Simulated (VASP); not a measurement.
# CsCdN3O6 (R3) in VASP: a series of runs

Aim: see how the results for CsCdN3O6 move with the level of theory and the settings. Levels: PBE, r2SCAN. Tasks: electric field gradients.

All numbers are computed with VASP 6.6.1; they aren't measurements. Logs are shortened: lines on timing, memory, paths and dates and some standing lists are left out, and cuts for length are marked.

**1. The crystal as given**

Symmetry: R3, No. 146, trigonal system. Conventional cell: a = 7.731 Å, b = 7.731 Å, c = 9.417 Å, α = 90.00°, β = 90.00°, γ = 120.00°. Cs (site symmetry 3) has 9 O at 3.00 to 3.31 Å as nearest neighbours. Cd (site symmetry 3) is surrounded by 3 O at 2.38 Å and 3 N at 2.57 Å. Around N (site symmetry 1) lie 2 O at 1.24 Å. O (site symmetry 1) has 1 N at 1.24 Å as nearest neighbours. O (site symmetry 1) has 1 N at 1.24 Å as nearest neighbours.

**2. Electric field gradients, PBE**

The input, INCAR:

```
SYSTEM = CsCdN3O6
ALGO     = Normal         ! electronic algorithm
EDIFF    = 1E-8           ! SCF threshold, eV
ENCUT    = 520            ! plane-wave cutoff, eV
GGA      = PE             ! functional
ISIF     = 2              ! what is computed and relaxed
ISMEAR   = -1             ! smearing method
LASPH    = .True.         ! aspherical terms in the spheres
LCHARG   = .False.        ! write CHGCAR
LEFG     = .True.       
LREAL    = .False.        ! projectors in reciprocal space
LWAVE    = .False.        ! write WAVECAR
NBANDS   = 47             ! bands
NELM     = 100            ! most SCF steps
PREC     = Accurate       ! precision mode
SIGMA    = 0.02           ! smearing width, eV
```

The input, KPOINTS:

```
k-points
0
Gamma
  4 4 4
  0 0 0
```

The input, POSCAR:

```
CsCdN3O6
1.0
    3.8652500000      2.2316031280      3.1390000000
   -3.8652500000      2.2316031280      3.1390000000
    0.0000000000     -4.4632062560      3.1390000000
Cs Cd N O
1 1 3 6
Direct
    0.5553000000      0.5553000000      0.5553000000
    0.0194000000      0.0194000000      0.0194000000
    0.0395000000      0.0898000000      0.4851000000
    0.4851000000      0.0395000000      0.0898000000
    0.0898000000      0.4851000000      0.0395000000
    0.8699000000      0.0042000000      0.6095000000
    0.6095000000      0.8699000000      0.0042000000
    0.0042000000      0.6095000000      0.8699000000
    0.2497000000      0.0770000000      0.5715000000
    0.5715000000      0.2497000000      0.0770000000
    0.0770000000      0.5715000000      0.2497000000
```

Potentials or basis: VASP PAW PBE potentials, release 64 (Cs_sv, Cd, N, O).

Started as:

```sh
$ cat potpaw_PBE.64/Cs_sv/POTCAR potpaw_PBE.64/Cd/POTCAR potpaw_PBE.64/N/POTCAR potpaw_PBE.64/O/POTCAR > POTCAR
$ mpirun -np 1 vasp_std > vasp.out
```

OUTCAR:

```text
SYSTEM = CsCdN3O6
   EDIFF = 1E-8
   ENCUT = 520
   GGA = PE
   ISIF = 2
   ISMEAR = -1
   LASPH = .True.
   LREAL = .False.
   NELM = 100
   PREC = Accurate

 ion  position               nearest neighbor table
   1  0.555  0.555  0.555-
   2  0.019  0.019  0.019-   8 2.38   7 2.38   6 2.38   4 2.57   5 2.57   3 2.57  10 2.77  11 2.77
                             9 2.77
   3  0.039  0.090  0.485-   6 1.24   9 1.24   2 2.57
   4  0.485  0.039  0.090-   7 1.24  10 1.24   2 2.57
   5  0.090  0.485  0.039-   8 1.24  11 1.24   2 2.57
   6  0.870  0.004  0.609-   3 1.24   2 2.38
   7  0.609  0.870  0.004-   4 1.24   2 2.38
   8  0.004  0.609  0.870-   5 1.24   2 2.38
   9  0.250  0.077  0.572-   3 1.24   2 2.77
  10  0.572  0.250  0.077-   4 1.24   2 2.77
  11  0.077  0.572  0.250-   5 1.24   2 2.77

  LATTYP: Found a trigonal (rhomboedric) cell.
 ALAT       =     5.4565127218
 COS(alpha) =    -0.0035865427

  Lattice vectors:

 A1 = (   3.8652500000,   2.2316031280,   3.1390000000)
 A2 = (  -3.8652500000,   2.2316031280,   3.1390000000)
 A3 = (   0.0000000000,  -4.4632062560,   3.1390000000)

Analysis of symmetry for initial positions (statically):
=====================================================================
 Subroutine PRICEL returns:
 Original cell was already a primitive cell.

 Routine SETGRP: Setting up the symmetry group for a
 trigonal (rhombohedral) supercell.

 Subroutine GETGRP returns: Found  3 space group operations
 (whereof  3 operations were pure point group operations)
 out of a pool of 12 trial point group operations.

The static configuration has the point symmetry C_3 .

Analysis of symmetry for dynamics (positions and initial velocities):
=====================================================================
 Subroutine PRICEL returns:
 Original cell was already a primitive cell.

 Routine SETGRP: Setting up the symmetry group for a
 trigonal (rhombohedral) supercell.

 Subroutine GETGRP returns: Found  3 space group operations
 (whereof  3 operations were pure point group operations)
 out of a pool of 12 trial point group operations.

The dynamic configuration has the point symmetry C_3 .

 Subroutine INISYM returns: Found  3 space group operations
 (whereof  3 operations are pure point group operations),
 and found     1 'primitive' translations

----------------------------------------------------------------------------------------

                                     Primitive cell

  volume of cell :     162.4565

  direct lattice vectors                    reciprocal lattice vectors
     3.865250000  2.231603128  3.139000000     0.129357739  0.074684725  0.106190931
    -3.865250000  2.231603128  3.139000000    -0.129357739  0.074684725  0.106190931
     0.000000000 -4.463206256  3.139000000     0.000000000 -0.149369451  0.106190931

  length of vectors
     5.456512722  5.456512722  5.456512722     0.183269601  0.183269601  0.183269601

  position of ions in fractional coordinates (direct lattice)
     0.555300000  0.555300000  0.555300000
     0.019400000  0.019400000  0.019400000
     0.039500000  0.089800000  0.485100000
     0.485100000  0.039500000  0.089800000
     0.089800000  0.485100000  0.039500000
     0.869900000  0.004200000  0.609500000
     0.609500000  0.869900000  0.004200000
     0.004200000  0.609500000  0.869900000
     0.249700000  0.077000000  0.571500000
     0.571500000  0.249700000  0.077000000
     0.077000000  0.571500000  0.249700000

  ion indices of the primitive-cell ions
   primitive index   ion index
                 1           1
                 2           2
                 3           3
                 4           4
                 5           5
                 6           6
[... 82 lines left out ...]
   EFERMI_NEDOS =   21; number of points for ismear=-14 and -15
   IALGO  =     38    algorithm
   IMIX   =      4    mixing-type and parameters
     AMIX     =   0.40;   BMIX     =  1.00
     AMIX_MAG =   1.60;   BMIX_MAG =  1.00
  volume/ion in A,a.u.               =      14.77        99.66
  Fermi-wavevector in a.u.,A,eV,Ry     =   1.248169  2.358697 21.196858  1.557925
  Thomas-Fermi vector in A             =   2.382268
   LORBIT       =      0    0 simple, 1 ext, 2 COOP (PROOUT), +10 PAW based schemes
   GGA     = PE    functional components
   LHFCALC =     F    Hartree Fock is set to
   AEXX    =    0.0000 exact exchange contribution
   IVDW    =     0    specifies the selected vdW correction
   LEPSILON=     F    determine dielectric tensor
   LRPA    =     F    only Hartree local field effects (RPA)
 non-spin polarized calculation
  energy-cutoff  :      520.00
  volume of cell :      162.46
 maximum number of plane-waves:      4397
 NGX is ok and might be reduce to    42
   NGX = 21   NGY = 21   NGZ = 21

 number of electron      72.0000016 magnetization

 Free energy of the ion-electron system (eV)
  ---------------------------------------------------
  ext. energy  EPLUGINS =         0.00000000
  ---------------------------------------------------
  free energy    TOTEN  =       -62.51928444 eV

  energy without entropy =      -62.51928444  energy(sigma->0) =      -62.51928444

 E-fermi :   1.2932     XC(G=0):  -9.2354

 val. band max:        0.8085341099   @ k =   0.0000   0.0000   0.0000
 cond. band min:       2.7296258274   @ k =   0.5000   0.0000   0.0000
 fundamental gap:      1.9210917175
 Fermi energy:         1.2932421404

 k-point     1 :       0.0000    0.0000    0.0000
  band No.  band energies     occupation
      1     -24.4277      2.00000
      2     -24.2937      2.00000
      3     -24.2937      2.00000
      4     -19.8362      2.00000
      5     -19.7491      2.00000
      6     -19.7491      2.00000
[... 689 lines left out ...]
     46      10.0609      0.00000
     47      10.0609      0.00000

------------------------ aborting loop because EDIFF is reached ----------------------------------------

  FORCE on cell =-STRESS in cart. coord.  units (eV):
  Direction    XX          YY          ZZ          XY          YZ          ZX
  --------------------------------------------------------------------------------------
  -------------------------------------------------------------------------------------
  Total        7.4472252      7.4472252      4.9044361      0.0000002      0.0000000      0.0000000
  in kB       73.4459665     73.4459665     48.3684920      0.0000021      0.0000000      0.0000000
  external PRESSURE =      65.0868083 kB  Pullay stress =       0.0000000 kB

 VOLUME and BASIS-vectors are now :
 -----------------------------------------------------------------------------
  energy-cutoff  :      520.00
  volume of cell :      162.46
      direct lattice vectors                 reciprocal lattice vectors
     3.865250000  2.231603128  3.139000000     0.129357739  0.074684725  0.106190931
    -3.865250000  2.231603128  3.139000000    -0.129357739  0.074684725  0.106190931
     0.000000000 -4.463206256  3.139000000     0.000000000 -0.149369451  0.106190931

 POSITION                                       TOTAL-FORCE (eV/Angst)
 -----------------------------------------------------------------------------------
      0.00000      0.00000      5.22926         0.000000      0.000000     -0.266538
      0.00000      0.00000      0.18269         0.000000     -0.000000      0.502429
     -0.19442     -1.87656      1.92860         0.722510      1.880009     -1.247240
      1.72236      0.76990      1.92860        -1.989391     -0.314293     -1.247240
     -1.52793      1.10665      1.92860         1.266881     -1.565716     -1.247240
      3.34615     -0.76968      4.65702        -1.238852     -0.936031      0.013708
     -1.00651      3.28269      4.65702         1.430052     -0.604862      0.013708
     -2.33964     -2.51301      4.65702        -0.191201      1.540893      0.013708
      0.66753     -1.82166      2.81945         0.227527     -0.277090      1.154902
      1.24384      1.48893      2.81945         0.126203      0.335589      1.154902
     -1.91137      0.33273      2.81945        -0.353730     -0.058499      1.154902
 -----------------------------------------------------------------------------------
    total drift:                               -0.000001     -0.000002     -0.000892

  FREE ENERGIE OF THE ION-ELECTRON SYSTEM (eV)
  ---------------------------------------------------
  free  energy   TOTEN  =       -62.5192844374 eV

  energy  without entropy=      -62.5192844374  energy(sigma->0) =      -62.51928444

 Electric field gradients (V/A^2)
---------------------------------------------------------------------
 ion       V_xx      V_yy      V_zz      V_xy      V_xz      V_yz
---------------------------------------------------------------------
   1      42.633    42.633   -85.265    -0.000     0.000    -0.000
   2      28.173    28.173   -56.345    -0.000    -0.000     0.000
   3      33.345   -59.243    25.898    43.958   -38.064    48.798
   4       1.973   -27.870    25.898   -62.070   -23.228   -57.363
   5     -74.164    48.266    25.898    18.113    61.292     8.565
   6     -52.651    96.348   -43.698    72.746   -79.066    84.250
   7     122.099   -78.401   -43.698    28.145   -33.430  -110.598
   8      -3.902    47.599   -43.698  -100.892   112.495    26.348
   9     100.207  -184.733    84.526     4.081    52.263     2.133
  10    -109.964    25.438    84.526  -125.423   -27.979    44.195
  11    -117.032    32.506    84.526   121.342   -24.284   -46.328
---------------------------------------------------------------------

 Electric field gradients after diagonalization (V/A^2)
 (convention: |V_zz| > |V_xx| > |V_yy|)
----------------------------------------------------------------------
 ion       V_xx      V_yy      V_zz     asymmetry (V_yy - V_xx)/ V_zz
----------------------------------------------------------------------
   1      42.633    42.633   -85.265       0.000
   2      28.173    28.173   -56.345       0.000
   3      67.868    36.451  -104.318       0.301
   4      67.868    36.451  -104.318       0.301
   5      67.868    36.451  -104.318       0.301
   6     142.864    30.137  -173.001       0.652
   7     142.864    30.137  -173.001       0.652
   8     142.864    30.137  -173.001       0.652
   9     145.276    39.523  -184.799       0.572
  10     145.276    39.523  -184.799       0.572
  11     145.276    39.523  -184.799       0.572
----------------------------------------------------------------------

           NMR quadrupolar parameters

 Cq : quadrupolar parameter    Cq=e*Q*V_zz/h
 eta: asymmetry parameters     (V_yy - V_xx)/ V_zz
 Q  : nuclear electric quadrupole moment in mb (millibarn)
----------------------------------------------------------------------
 ion       Cq(MHz)       eta       Q (mb)
----------------------------------------------------------------------
   1      -0.206       0.000       1.000
   2      -0.136       0.000       1.000
   3      -0.252       0.301       1.000
   4      -0.252       0.301       1.000
   5      -0.252       0.301       1.000
   6      -0.418       0.652       1.000
   7      -0.418       0.652       1.000
   8      -0.418       0.652       1.000
   9      -0.447       0.572       1.000
  10      -0.447       0.572       1.000
  11      -0.447       0.572       1.000
----------------------------------------------------------------------
```

Wall time 76 s (1 thread of Intel Xeon 6975P-C (Granite Rapids), shared host); peak memory 0.31 GiB.

What came out:

| Quantity | Value |
| --- | --- |
| Free energy | -62.5193 eV |
| Pressure | 6.5 GPa |
| Largest force | 2.369 eV/Å |
| Band gap on the k mesh | 1.92 eV, indirect (least direct gap 1.94 eV) |

Forces on the atoms (eV/Å):
```
Cs   0.000  0.000 -0.267
Cd   0.000  0.000  0.502
N    0.723  1.880 -1.247
N   -1.989 -0.314 -1.247
N    1.267 -1.566 -1.247
O   -1.239 -0.936  0.014
O    1.430 -0.605  0.014
O   -0.191  1.541  0.014
O    0.228 -0.277  1.155
O    0.126  0.336  1.155
O   -0.354 -0.058  1.155
```

Levels at points of the mesh, in eV from the valence-band top:
```
           k point  band 32  band 33  band 34  band 35  band 36  band 37  band 38  band 39  band 40  band 41
(0.00, 0.00, 0.00)    -1.62    -1.47    -1.47     0.00     0.00     2.07     2.65     2.65     4.73     6.78
(0.50, 0.00, 0.00)    -1.79    -1.57    -1.52    -0.83    -0.02     1.92     2.47     2.60     4.51     6.44
(0.50, 0.50, 0.00)    -1.68    -1.59    -1.08    -0.79    -0.63     2.01     2.31     2.50     4.10     7.00
(0.50, 0.50, 0.50)    -1.69    -1.69    -0.75    -0.75    -0.62     2.37     2.39     2.39     3.29     6.65
```

Electric field gradients, principal values (V/Å²):
```csv
atom,Vxx,Vyy,Vzz
1 Cs,42.633,42.633,-85.265
2 Cd,28.173,28.173,-56.345
3 N,36.451,67.868,-104.318
4 N,36.451,67.868,-104.318
5 N,36.451,67.868,-104.318
6 O,30.137,142.864,-173.001
7 O,30.137,142.864,-173.001
8 O,30.137,142.864,-173.001
9 O,39.523,145.276,-184.799
10 O,39.523,145.276,-184.799
11 O,39.523,145.276,-184.799
```

Caveat: the standard files for N, O and F lose accuracy on very short bonds; spin-orbit coupling is left out, which moves the levels of the heavy elements; forces of over 1 eV/Å show positions far from the minimum, so gaps and moduli don't describe the material at rest. A hybrid or GW would open this gap; PBE tends to underestimate it.

[end of part 1 of 2]
